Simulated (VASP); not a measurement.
TeRh, 4 atoms in the cell. Symmetry: P6_3mc, No. 186, hexagonal system. Conventional cell: a = 4.118 Å, b = 4.118 Å, c = 5.757 Å, α = 90.00°, β = 90.00°, γ = 120.00°. Around Te (site symmetry 3m) lie 6 Rh at 2.68 to 2.89 Å. Around Rh (site symmetry 3m) lie 6 Te at 2.68 to 2.89 Å and 2 Rh at 2.88 Å.  The cell isn't the ideal one: strained and moved within a subgroup.

```yaml
Program: VASP 6.6.1
Task: single point
Functional: PBE
Potentials_or_basis: VASP PAW PBE potentials, release 64 (Te, Rh_pv)
Cutoff: 520 eV
k_mesh: 12 × 12 × 6
Occupations: gaussian, width 0.1 eV
Spin: no spin polarisation
Dipole_correction: no
Further_INCAR_settings: ALGO = Fast; EDIFF = 1e-06; NBANDS = 29
```

Potentials or basis: VASP PAW PBE potentials, release 64 (Te, Rh_pv).

The run is started by

```bash
$ cat potpaw_PBE.64/Te/POTCAR potpaw_PBE.64/Rh_pv/POTCAR > POTCAR
$ mpirun -np 1 vasp_std > vasp.out
```

Hardware: 1 thread of Intel(R) Xeon(R) Platinum 8259CL CPU @ 2.50GHz (Skylake/Cascade Lake), on a shared host.

How long does it take, and how much memory?

Run time: 2.2 min on 1 thread of Intel(R) Xeon(R) Platinum 8259CL CPU @ 2.50GHz (Skylake/Cascade Lake), with other jobs on the host, peak memory 0.32 GiB. Counts: scf iterations 14, k points 76.
